Q: Tungsten diselenide, WSe₂, is a stack of Se–W–Se sheets held together by weak forces. Its lattice constants are the baseline for judging how far tellurium swells the crystal: c grows by about 2.5 % at 15 % Te. What does experiment give without tellurium?

A: These values come from "Room temperature multiferroicity in a transition metal dichalcogenide" (2022, arXiv:2212.02490).

```
quantity, as the paper describes it  measured        unit  conditions  method                    source
a, undoped                        3.287 ± 0.008   Å     –           powder X-ray diffraction  this paper
c, undoped                        12.974 ± 0.009  Å     –           powder X-ray diffraction  this paper
```

Crystals were cut into fragments and spread out to imitate a powder. The flakes tend to lie flat, so reflections from the layer stacking dominate and a rests on few peaks. At 7.6 % Te the powder gives a = 3.28 ± 0.01 Å but a single crystal 3.3074 ± 0.0005 Å, so the powder error in a may be understated.

Q: Can the undoped cell still be trusted, given that these crystals lack some selenium?

A: Probably. A lightly doped single crystal at 298 K has a = 3.2857 and c = 12.9773 Å, nearly the same cell, though the paper assigns it to 1.0 % Te in its table and to 1.4 % in its methods. Undoped batches have between 4 ± 6 and 12 ± 3 % vacancies. The paper's lattice table does not say which batch was measured, but the undoped powder pattern shown in its first figure is from the batch with 4 %. In the paper's own PBE+D3 calculations, 10.9 % vacancies shrink a from 3.289 to 3.209 Å and c from 12.999 to 12.813 Å. Shrinkage of that size would upset a comparison with the ideal crystal, and at 39 % the computed cell falls to 2.964 and 12.009 Å. A cell listed with 31 % vacancies shrinks much less, to 3.267 and 12.946 Å; it breaks the series and may be a misprint for 3.1 %, in which case a batch with 4 % would be expected to lose about 0.02 Å in a and 0.05 Å in c. The nearly unchanged single-crystal cell shows no such loss in a. Powder from the 1.0 % Te batch, with only 1 ± 2 % vacancies, gives 3.28 ± 0.01 and 12.99 ± 0.03 Å, which also speaks against a large effect.

Q: Which levels of theory would you try?

A: The in-plane constant is set by strong W–Se bonds, which any common functional should describe to about 1 %. The stacking constant depends on dispersion, which PBE lacks and r2SCAN holds only in part. PBE+D3(BJ) adds it as a pairwise term at almost no cost; r2SCAN+rVV10 and rev-vdW-DF2 compute it from the density and should cost more. LDA and PBEsol have no dispersion term, but often bind layers through their general tendency to shorter distances. All runs used VASP 6.6.1 on the ideal 2H crystal, the phase assigned by diffraction and Raman spectra, with static nuclei and no spin-orbit coupling.

```
quantity                level                       computed  measured        computed − measured
lattice constant a (Å)  PBE, coarse k mesh, 300 eV  3.315     3.287 ± 0.008   +0.028 (+0.9 %)
                        LDA                         3.255                     −0.032 (−1.0 %)
                        PBE                         3.323                     +0.036 (+1.1 %)
                        PBE+D3(BJ)                  3.281                     −0.006 (−0.2 %)
                        PBEsol                      3.274                     −0.013 (−0.4 %)
                        r2SCAN                      3.318                     +0.031 (+0.9 %)
                        r2SCAN+rVV10                3.306                     +0.019 (+0.6 %)
                        rev-vdW-DF2                 3.303                     +0.016 (+0.5 %)
lattice constant c (Å)  PBE, coarse k mesh, 300 eV  14.649    12.974 ± 0.009  +1.675 (+12.9 %)
                        LDA                         12.822                    −0.152 (−1.2 %)
                        PBE                         14.916                    +1.942 (+15.0 %)
                        PBE+D3(BJ)                  12.792                    −0.182 (−1.4 %)
                        PBEsol                      13.220                    +0.246 (+1.9 %)
                        r2SCAN                      13.751                    +0.777 (+6.0 %)
                        r2SCAN+rVV10                13.173                    +0.199 (+1.5 %)
                        rev-vdW-DF2                 13.098                    +0.124 (+1.0 %)
```

The first PBE line has a lower cutoff, a coarser mesh and a tungsten dataset with fewer valence electrons than the others. A planned optB86b-vdW relaxation did not finish in time. Formation energies, which need matching runs of the elements, play no part here.

Q: What does such a run look like?

A: This is the first r2SCAN relaxation. `ISIF = 3` frees cell and atoms together, `ENCUT = 600` sets the cutoff, and `EDIFFG = -0.01` stops the run once forces fall below 0.01 eV/Å.

Input:

```
=== INCAR ===
SYSTEM = WSe2
ALGO = Normal
EDIFF = 1E-6
EDIFFG = -0.01
ENCUT = 600
IBRION = 2
ISIF = 3
ISMEAR = 0
KPAR = 2
LASPH = .True.
LCHARG = .False.
LMIXTAU = .True.
LREAL = .False.
LWAVE = .False.
METAGGA = R2SCAN
NELM = 80
NSW = 90
PREC = Accurate
SIGMA = 0.03
=== KPOINTS ===
k-points
0
Gamma
  9 9 2
  0 0 0
=== POSCAR ===
WSe2
1.0
    3.2900000000      0.0000000000      0.0000000000
   -1.6450000000      2.8492235785      0.0000000000
    0.0000000000      0.0000000000     12.9700000000
W Se
2 4
Direct
    0.3333333333      0.6666666667      0.2500000000
    0.6666666667      0.3333333333      0.7500000000
    0.3333333333      0.6666666667      0.6210000000
    0.6666666667      0.3333333333      0.1210000000
    0.3333333333      0.6666666667      0.8790000000
    0.6666666667      0.3333333333      0.3790000000
=== PAW datasets ===
W_sv Se (PBE set)
```

Launched with:

```
mpirun -np 2 vasp_std > vasp.out
```

Output ([...] marks what is left out):

```
--- OSZICAR ---
   1 F= -.16353483E+03 E0= -.16353483E+03  d E =-.163535E+03
   2 F= -.16353308E+03 E0= -.16353308E+03  d E =0.174725E-02
   3 F= -.16354947E+03 E0= -.16354947E+03  d E =-.146453E-01
[...]
  11 F= -.16359390E+03 E0= -.16359390E+03  d E =-.667443E-03
  12 F= -.16359390E+03 E0= -.16359390E+03  d E =0.174472E-05
  13 F= -.16359404E+03 E0= -.16359404E+03  d E =-.137238E-03
--- OUTCAR ---
The static configuration has the point symmetry D_3d.
 Subroutine INISYM returns: Found 24 space group operations
 Found     24 irreducible k-points:
[...]
  in kB        0.1734616      0.1734616      0.0523973      0.0000000     -0.0000000      0.0000000
  external PRESSURE =       0.1331068 kB  Pullay stress =       0.0000000 kB
[...]
 VOLUME and BASIS-vectors are now :
  energy-cutoff  :      600.00
  volume of cell :      131.07
      direct lattice vectors                 reciprocal lattice vectors
     3.317487529  0.000000000  0.000000000     0.301432934  0.174032386  0.000000000
    -1.658743765  2.873028477  0.000000000    -0.000000000  0.348064771  0.000000000
    -0.000000000 -0.000000000 13.751150906    -0.000000000 -0.000000000  0.072721186
[...]
 POSITION                                       TOTAL-FORCE (eV/Angst)
     -0.00000      1.91535      3.43779        -0.000000      0.000000      0.000000
      1.65874      0.95768     10.31336         0.000000     -0.000000      0.000000
     -0.00000      1.91535      8.65049         0.000000     -0.000000     -0.008369
      1.65874      0.95768      1.77492        -0.000000      0.000000     -0.008369
     -0.00000      1.91535     11.97623         0.000000     -0.000000      0.008369
      1.65874      0.95768      5.10066        -0.000000      0.000000      0.008369
[...]
  FREE ENERGIE OF THE ION-ELECTRON SYSTEM (eV)
  free  energy   TOTEN  =      -163.5940395505 eV
  energy  without entropy=     -163.5940395505  energy(sigma->0) =     -163.59403955
[...]
 reached required accuracy - stopping structural energy minimisation
[...]
```

It took 22 min of wall time (44 min of CPU time) on 2 MPI ranks of Intel Xeon 6975P-C (Granite Rapids), shared host; peak memory 0.37 GiB.

The line "reached required accuracy" confirms convergence, and c is the last entry of the third direct lattice vector, 13.751 Å. The plane-wave basis is chosen for the starting cell, so a second relaxation rebuilds it for the new one; here c stays at 13.751 Å.

For PBEsol only the lines that choose the functional, and a mixing setting that belongs to r2SCAN, change.

The input, as changes against the previous one (- removed, + added):

```diff
+INCAR: GGA = PS
-INCAR: LMIXTAU = T
-INCAR: METAGGA = R2SCAN
```

Launched with:

```
mpirun -np 2 vasp_std > vasp.out
```

Printed output ([...] marks what is left out):

```
--- OSZICAR ---
   1 F= -.46542883E+02 E0= -.46542883E+02  d E =-.465429E+02
   2 F= -.46542208E+02 E0= -.46542208E+02  d E =0.675342E-03
   3 F= -.46546514E+02 E0= -.46546514E+02  d E =-.363076E-02
[...]
  11 F= -.46551430E+02 E0= -.46551430E+02  d E =-.874436E-04
  12 F= -.46551435E+02 E0= -.46551435E+02  d E =-.513368E-05
  13 F= -.46551464E+02 E0= -.46551464E+02  d E =-.347159E-04
--- OUTCAR ---
The static configuration has the point symmetry D_3d.
 Subroutine INISYM returns: Found 24 space group operations
 Found     24 irreducible k-points:
[...]
  in kB        0.3531645      0.3531645      0.2432845      0.0000000     -0.0000000     -0.0000000
  external PRESSURE =       0.3165378 kB  Pullay stress =       0.0000000 kB
[...]
 VOLUME and BASIS-vectors are now :
  energy-cutoff  :      600.00
  volume of cell :      122.69
      direct lattice vectors                 reciprocal lattice vectors
     3.273568813  0.000000000  0.000000000     0.305477006  0.176367232  0.000000000
    -1.636784407  2.834993753 -0.000000000    -0.000000000  0.352734463  0.000000000
    -0.000000000 -0.000000000 13.220167960    -0.000000000  0.000000000  0.075642004
[...]
 POSITION                                       TOTAL-FORCE (eV/Angst)
     -0.00000      1.89000      3.30504        -0.000000     -0.000000      0.000000
      1.63678      0.94500      9.91513         0.000000      0.000000      0.000000
     -0.00000      1.89000      8.23845         0.000000      0.000000      0.001120
      1.63678      0.94500      1.62837        -0.000000      0.000000      0.001120
     -0.00000      1.89000     11.59180         0.000000      0.000000     -0.001120
      1.63678      0.94500      4.98172        -0.000000     -0.000000     -0.001120
[...]
  FREE ENERGIE OF THE ION-ELECTRON SYSTEM (eV)
  free  energy   TOTEN  =       -46.5514643601 eV
  energy  without entropy=      -46.5514643601  energy(sigma->0) =      -46.55146436
[...]
 reached required accuracy - stopping structural energy minimisation
[...]
```

Time: 6.9 min of wall time (14 min of CPU time) on 2 MPI ranks of Intel Xeon Platinum 8488C (Sapphire Rapids), shared host; peak memory 0.34 GiB.

Its third lattice vector gives 13.220 Å. The whole PBEsol chain took about 16 minutes of CPU time, against 48 for PBE on the same type of processor. Both started from c = 12.97 Å, and PBE needed 54 ionic steps instead of 14 to reach its distant minimum.

Q: Why do PBE and r2SCAN get a nearly right and c so wrong?

A: The excess lies between the sheets. Across the seven runs with the finer settings, the Se–Se distance through a sheet only varies from 3.326 to 3.374 Å, while the empty gap between sheets runs from 3.024 Å with PBE+D3(BJ) to 4.098 Å with PBE. Adding D3(BJ) to PBE shortens c by 2.124 Å, and adding rVV10 to r2SCAN shortens it by 0.578 Å. Missing dispersion is therefore shown by the numbers to be the main cause. Spin-orbit coupling, expected to matter at roughly 0.1 %, cannot supply such errors.

The two PBE settings differ by 0.267 Å in c. With so little holding the sheets together, theory expects a shallow minimum that small changes of setting can move, so PBE's exact figure means little.

Q: Which of the remaining levels is best?

A: That depends on the vibrations left out. The paper states no temperature for the powder scans; at room temperature, the likely case, vibrations should lengthen c by roughly 0.3 to 0.6 %, so a perfect static calculation would fall short of the measurement by that much. This reduces the misses of LDA and PBE+D3(BJ) and enlarges those of rev-vdW-DF2, r2SCAN+rVV10 and PBEsol. The smallest raw difference in c belongs to rev-vdW-DF2, but after this allowance LDA and PBE+D3(BJ) lie nearer. At the lower end of the allowance rev-vdW-DF2 comes almost level with PBE+D3(BJ), and any shrinkage of the real crystal by vacancies would favour it further, so c alone names no winner among these three.

In the plane, an allowance of 0.1 to 0.5 % leaves both PBE+D3(BJ) and PBEsol compatible with experiment, while LDA remains too short. LDA's fair c thus looks like general overbinding standing in for dispersion.

Q: The paper also used PBE with D3. Does it find the same?

A: No. It obtains c = 12.999 Å for pristine WSe₂ and regards its cell as agreeing well with experiment, which the figures bear out. The PBE+D3(BJ) run here gives 12.792 Å, shorter by roughly 0.21 Å. Stress left in the cell computed here is not the reason: along c it is about 0.028 GPa, far too little to move c by that much; the paper's text gives no such figure for its own cell. The form of D3 damping is my first suspect, since the paper cites the original D3 scheme without stating the damping, but the pseudopotentials and k mesh differ too. Repeating the present relaxation with D3's original zero damping would test this.

Q: So how well is the measured cell reproduced?

A: PBE+D3(BJ) alone places a within the stated error, yet its c is 1.4 % short, and LDA, PBEsol, r2SCAN+rVV10 and rev-vdW-DF2 miss c by 1.0 to 1.9 %. PBE and r2SCAN without a dispersion term keep a within 1.1 % but overestimate c by at least 12.9 % and by 6.0 %, and so fail for the stacking.
